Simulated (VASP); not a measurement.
# YHg (Pm-3m) in VASP: a series of runs

Runs on YHg. Level: PBEsol. Tasks: vibrations by perturbation theory.

Everything below comes from runs of VASP 6.6.1. Logs are shortened: lines on timing, memory, paths and dates and some standing lists are left out, and cuts for length are marked.

## (1) The cell of the first run

Symmetry: Pm-3m, No. 221, cubic system. Conventional cell: a = 3.666 Å, b = 3.666 Å, c = 3.666 Å, α = 90.00°, β = 90.00°, γ = 90.00°. Within 4.2 Å of Y (site symmetry m-3m) lie 8 Hg at 3.17 Å and 6 Y at 3.67 Å. Hg (site symmetry m-3m) has 8 Y at 3.17 Å and 6 Hg at 3.67 Å within 4.2 Å.

## (2) Vibrations by perturbation theory, PBEsol

INCAR

```
SYSTEM = YHg
PREC     = Accurate       ! precision mode
ENCUT    = 520            ! plane-wave cutoff, eV
EDIFF    = 1E-8           ! SCF threshold, eV
ISMEAR   = -1             ! smearing method
SIGMA    = 0.08           ! smearing width, eV
LREAL    = .FALSE.        ! projectors in reciprocal space
LASPH    = .TRUE.         ! aspherical terms in the spheres
NELM     = 80             ! most SCF steps
ALGO     = Normal         ! electronic algorithm
ISIF     = 2              ! what is computed and relaxed
LWAVE    = .FALSE.        ! write WAVECAR
LCHARG   = .FALSE.        ! write CHGCAR
GGA      = PS             ! functional
NBANDS   = 18             ! bands
IBRION   = 8              ! ionic algorithm
NSW      = 1              ! ionic steps
```

KPOINTS

```
Automatic mesh
0
G
  10 10 10
  0 0 0
```

POSCAR

```
YHg
1.0
    3.6659674955      0.0000000000      0.0000000000
    0.0000000000      3.6659674955      0.0000000000
    0.0000000000      0.0000000000      3.6659674955
Y Hg
1 1
Direct
    0.5000000000      0.5000000000      0.5000000000
    0.0000000000      0.0000000000      0.0000000000
```

Potentials or basis: VASP PAW PBE potentials, release 64 (Y_sv, Hg).

Run with:

```
> cat potpaw_PBE.64/Y_sv/POTCAR potpaw_PBE.64/Hg/POTCAR > POTCAR
> mpirun -np 1 vasp_std > vasp.out
```

OUTCAR:

```text
SYSTEM = YHg
   PREC = Accurate
   ENCUT = 520
   EDIFF = 1E-8
   ISMEAR = -1
   LREAL = .FALSE.
   LASPH = .TRUE.
   NELM = 80
   ISIF = 2
   GGA = PS
   IBRION = 8
   NSW = 1

 ion  position               nearest neighbor table
   1  0.500  0.500  0.500-   2 3.17   2 3.17   2 3.17   2 3.17   2 3.17   2 3.17   2 3.17   2 3.17

   2  0.000  0.000  0.000-   1 3.17   1 3.17   1 3.17   1 3.17   1 3.17   1 3.17   1 3.17   1 3.17

  LATTYP: Found a simple cubic cell.
 ALAT       =     3.6659674955

  Lattice vectors:

 A1 = (   3.6659674955,   0.0000000000,   0.0000000000)
 A2 = (   0.0000000000,   3.6659674955,   0.0000000000)
 A3 = (   0.0000000000,   0.0000000000,   3.6659674955)

Analysis of symmetry for initial positions (statically):
=====================================================================
 Subroutine PRICEL returns:
 Original cell was already a primitive cell.

 Routine SETGRP: Setting up the symmetry group for a
 simple cubic supercell.

 Subroutine GETGRP returns: Found 48 space group operations
 (whereof 48 operations were pure point group operations)
 out of a pool of 48 trial point group operations.

The static configuration has the point symmetry O_h .

Analysis of symmetry for dynamics (positions and initial velocities):
=====================================================================
 Subroutine PRICEL returns:
 Original cell was already a primitive cell.

 Routine SETGRP: Setting up the symmetry group for a
 simple cubic supercell.

 Subroutine GETGRP returns: Found 48 space group operations
 (whereof 48 operations were pure point group operations)
 out of a pool of 48 trial point group operations.

The dynamic configuration has the point symmetry O_h .

 Subroutine INISYM returns: Found 48 space group operations
 (whereof 48 operations are pure point group operations),
 and found     1 'primitive' translations

----------------------------------------------------------------------------------------

                                     Primitive cell

  volume of cell :      49.2681

[... 662 lines left out ...]
 -----------------------------------------------------------------------------
  energy-cutoff  :      520.00
  volume of cell :       49.27
      direct lattice vectors                 reciprocal lattice vectors
     3.665967495  0.000000000  0.000000000     0.272779287  0.000000000  0.000000000
     0.000000000  3.665967495  0.000000000     0.000000000  0.272779287  0.000000000
     0.000000000  0.000000000  3.665967495     0.000000000  0.000000000  0.272779287

 POSITION                                       TOTAL-FORCE (eV/Angst)
 -----------------------------------------------------------------------------------
      1.83298      1.83298      1.83298         0.000000      0.000000      0.000000
      0.00000      0.00000      0.00000         0.000000      0.000000      0.000000
 -----------------------------------------------------------------------------------
    total drift:                                0.000000      0.000000      0.000000

  FREE ENERGIE OF THE ION-ELECTRON SYSTEM (eV)
  ---------------------------------------------------
  free  energy   TOTEN  =        -8.6318482340 eV

  energy  without entropy=       -8.5872450101  energy(sigma->0) =       -8.60954662

[... ionic steps 2 to 3 ...]

--------------------------------------- Ionic step        4  -------------------------------------------

------------------------ aborting loop because EDIFF is reached ----------------------------------------

[... ionic steps 5 to 6 ...]

--------------------------------------- Ionic step        7  -------------------------------------------

 Free energy of the ion-electron system (eV)
  ---------------------------------------------------
  ---------------------------------------------------
  free energy    TOTEN  =        -0.37092843 eV

  energy without entropy =       -0.37092842

------------------------ aborting loop because EDIFF is reached ----------------------------------------

 INTERNAL STRAIN TENSOR  FOR ION    2  DIRECTION 1   (eV/Angst):
 -----------------------------------------------------------------------------
    -0.00553  0.00000  0.00000
     0.00000  0.00858 -0.00000
     0.00000 -0.00000  0.00858

 INTERNAL STRAIN TENSOR FOR ION    2 for displacements in x,y,z  (eV/Angst):
          X           Y           Z          XY          YZ          ZX
  --------------------------------------------------------------------------------
  x     0.00000     0.00000     0.00000     0.00000     0.00000     0.00000
  y     0.00000     0.00000     0.00000     0.00000     0.00000     0.00000
  z     0.00000     0.00000     0.00000     0.00000     0.00000     0.00000

 SECOND DERIVATIVES (NOT SYMMETRIZED)
 ------------------------------------
               1X          1Y          1Z          2X          2Y          2Z
  1X    -2.299789   -0.000000   -0.000000    2.299789    0.000000    0.000000
  1Y    -0.000000   -2.299789   -0.000000    0.000000    2.299789    0.000000
  1Z    -0.000000   -0.000000   -2.299789    0.000000    0.000000    2.299789
  2X     2.297034   -0.000000   -0.000000   -2.297034    0.000000    0.000000
  2Y    -0.000000    2.297034    0.000000    0.000000   -2.297034    0.000000
  2Z     0.000000   -0.000000    2.297034    0.000000    0.000000   -2.297034

 Eigenvectors and eigenvalues of the dynamical matrix
 ----------------------------------------------------

   1 f  =    3.020063 THz    18.975613 2PiTHz  100.738444 cm-1    12.489970 meV
             X         Y         Z           dx          dy          dz
      1.832984  1.832984  1.832984     0.000000    0.832556   -0.000000
      0.000000  0.000000  0.000000     0.000000   -0.553941    0.000000
[... 21 lines left out ...]
   6 f/i=    0.000835 THz     0.005246 2PiTHz    0.027850 cm-1     0.003453 meV
             X         Y         Z           dx          dy          dz
      1.832984  1.832984  1.832984    -0.553941    0.000000    0.000000
      0.000000  0.000000  0.000000    -0.832556    0.000000    0.000000

--------------------------------------------------------------------------------------------------------

 ELASTIC MODULI CONTR FROM IONIC RELAXATION (kBar)
 Direction    XX          YY          ZZ          XY          YZ          ZX
 --------------------------------------------------------------------------------
 XX           0.0000      0.0000      0.0000      0.0000      0.0000      0.0000
 YY           0.0000      0.0000      0.0000      0.0000      0.0000      0.0000
 ZZ           0.0000      0.0000      0.0000      0.0000      0.0000      0.0000
 XY           0.0000      0.0000      0.0000      0.0000      0.0000      0.0000
 YZ           0.0000      0.0000      0.0000      0.0000      0.0000      0.0000
 ZX           0.0000      0.0000      0.0000      0.0000      0.0000      0.0000
 --------------------------------------------------------------------------------
```

OSZICAR:

```text
N       E                     dE             d eps       ncg     rms          rms(c)
DAV:   1     0.133795680587E+03    0.13380E+03   -0.12002E+04  2032   0.123E+03
DAV:   2    -0.294529217764E+01   -0.13674E+03   -0.13286E+03  2180   0.304E+02
DAV:   3    -0.901775370632E+01   -0.60725E+01   -0.59790E+01  3154   0.532E+01
DAV:   4    -0.915583658266E+01   -0.13808E+00   -0.13759E+00  2388   0.587E+00
[... 54 lines left out ...]
RMM:   9    -0.370928627982E+00    0.70211E-06    0.98117E-09  9329   0.474E-04    0.922E-05
RMM:  10    -0.370928500329E+00    0.12765E-06    0.55750E-08  9355   0.214E-04    0.498E-05
RMM:  11    -0.370928451714E+00    0.48616E-07    0.61162E-09  9694   0.121E-04    0.331E-06
RMM:  12    -0.370928432587E+00    0.19127E-07   -0.10596E-08  9552   0.733E-05    0.577E-06
RMM:  13    -0.370928425788E+00    0.67995E-08   -0.10275E-08  9343   0.577E-05    0.254E-06
 Linear response finished
```

Wall time 7 min (1 thread of Oxide Virtual Turin-like, shared host); peak memory 0.36 GiB.

Results:

```
Highest phonon frequency at Γ : 101 cm⁻¹
```

Phonon frequencies in cm⁻¹ (negative: imaginary):
```tsv
q point	frequencies
(0.000, 0.000, 0.000)	0 0 0 101 101 101
```

Caveat: the PAW data sets were made with another functional, which shifts forces and pressure a little; spin-orbit coupling is left out, which moves the levels of the heavy elements.

## (3) Vibrations by perturbation theory, PBEsol (25.37 Å³/atom)

This run uses another cell than the first one, of 25.37 Å³/atom.

INCAR

```
SYSTEM = YHg
  PREC = Accurate
  ENCUT = 520
  EDIFF = 1E-8
  ISMEAR = -1
  SIGMA = 0.08
  LREAL = .False.
  LASPH = .True.
  NELM = 100
  ALGO = Normal
  ISIF = 2
  LWAVE = .False.
  LCHARG = .False.
  GGA = PS
  NBANDS = 18
  IBRION = 8
  NSW = 1
```

KPOINTS

```
Automatic mesh
0
Gamma
  10 10 10
  0 0 0
```

POSCAR

```
YHg
1.0
    3.7022665640      0.0000000000      0.0000000000
    0.0000000000      3.7022665640      0.0000000000
    0.0000000000      0.0000000000      3.7022665640
Y Hg
1 1
Direct
    0.5000000000      0.5000000000      0.5000000000
    0.0000000000      0.0000000000      0.0000000000
```

Potentials or basis: VASP PAW PBE potentials, release 64 (Y_sv, Hg).

Run with:

```
> cat potpaw_PBE.64/Y_sv/POTCAR potpaw_PBE.64/Hg/POTCAR > POTCAR
> mpirun -np 1 vasp_std > vasp.out
```

OUTCAR:

```text
SYSTEM = YHg
   PREC = Accurate
   ENCUT = 520
   EDIFF = 1E-8
   ISMEAR = -1
   LREAL = .False.
   LASPH = .True.
   NELM = 100
   ISIF = 2
   GGA = PS
   IBRION = 8
   NSW = 1

 ion  position               nearest neighbor table
   1  0.500  0.500  0.500-   2 3.21   2 3.21   2 3.21   2 3.21   2 3.21   2 3.21   2 3.21   2 3.21

   2  0.000  0.000  0.000-   1 3.21   1 3.21   1 3.21   1 3.21   1 3.21   1 3.21   1 3.21   1 3.21

  LATTYP: Found a simple cubic cell.
 ALAT       =     3.7022665640

  Lattice vectors:

[... 759 lines left out ...]
               1X          1Y          1Z          2X          2Y          2Z
  1X    -1.952960    0.000000    0.000000    1.952960   -0.000000   -0.000000
  1Y     0.000000   -1.952960    0.000000   -0.000000    1.952960   -0.000000
  1Z    -0.000000   -0.000000   -1.952960    0.000000    0.000000    1.952960
  2X     1.945542   -0.000000    0.000000   -1.945542    0.000000   -0.000000
  2Y     0.000000    1.945542    0.000000    0.000000   -1.945542   -0.000000
  2Z    -0.000000   -0.000000    1.945542    0.000000    0.000000   -1.945542

 Eigenvectors and eigenvalues of the dynamical matrix
 ----------------------------------------------------

   1 f  =    2.781924 THz    17.479343 2PiTHz   92.794988 cm-1    11.505107 meV
             X         Y         Z           dx          dy          dz
      1.851133  1.851133  1.851133    -0.588941   -0.588941    0.000000
      0.000000  0.000000  0.000000     0.391342    0.391342    0.000000
[... 21 lines left out ...]
   6 f/i=    0.002440 THz     0.015330 2PiTHz    0.081386 cm-1     0.010091 meV
             X         Y         Z           dx          dy          dz
      1.851133  1.851133  1.851133    -0.540735   -0.060087    0.101452
      0.000000  0.000000  0.000000    -0.813766   -0.090426    0.152678

--------------------------------------------------------------------------------------------------------

 ELASTIC MODULI CONTR FROM IONIC RELAXATION (kBar)
 Direction    XX          YY          ZZ          XY          YZ          ZX
 --------------------------------------------------------------------------------
 XX           0.0000      0.0000      0.0000      0.0000      0.0000      0.0000
 YY           0.0000      0.0000      0.0000      0.0000      0.0000      0.0000
 ZZ           0.0000      0.0000      0.0000      0.0000      0.0000      0.0000
 XY           0.0000      0.0000      0.0000      0.0000      0.0000      0.0000
 YZ           0.0000      0.0000      0.0000      0.0000      0.0000      0.0000
 ZX           0.0000      0.0000      0.0000      0.0000      0.0000      0.0000
 --------------------------------------------------------------------------------
```

stdout:

```text
POSCAR found type information on POSCAR Y Hg
 POSCAR found :  2 types and       2 ions
 scaLAPACK will be used
 -----------------------------------------------------------------------------
|                                                                             |
|                                                                             |
|     You enforced a specific xc type in the INCAR file but a different       |
|     I HOPE YOU KNOW WHAT YOU ARE DOING!                                     |
|                                                                             |
 -----------------------------------------------------------------------------

 LDA part: xc-table for (Slater+PW92), standard interpolation
 POSCAR, INCAR and KPOINTS ok, starting setup
 FFT: planning ... GRIDC
 FFT: planning ... GRID_SOFT
 FFT: planning ... GRID
 WAVECAR not read
 entering main loop
 Linear response reoptimize wavefunctions to high precision
 Linear response DOF=           2
 Linear response progress:
 first order change of Fermi-energy   0.29816E-03
 force on displaced ion       1 direction 1 :  -1.953   0.000   0.000
 Linear response progress:
 first order change of Fermi-energy  -0.23442E-03
 force on displaced ion       2 direction 1 :  -1.946  -0.000  -0.000
 Linear response finished
```

Wall time 10 min (1 thread of Oxide Virtual Turin-like, shared host); peak memory 0.36 GiB.

Results:

| Property | Result |
| --- | --- |
| Highest phonon frequency at Γ | 93 cm⁻¹ |

Phonon frequencies in cm⁻¹ (negative: imaginary):
```
              q point     frequencies
(0.000, 0.000, 0.000)  0 0 0 93 93 93
```

Caveat: the cell stands under pressure or tension, which shifts response properties; the PAW data sets were made with another functional, which shifts forces and pressure a little; spin-orbit coupling is left out, which moves the levels of the heavy elements.
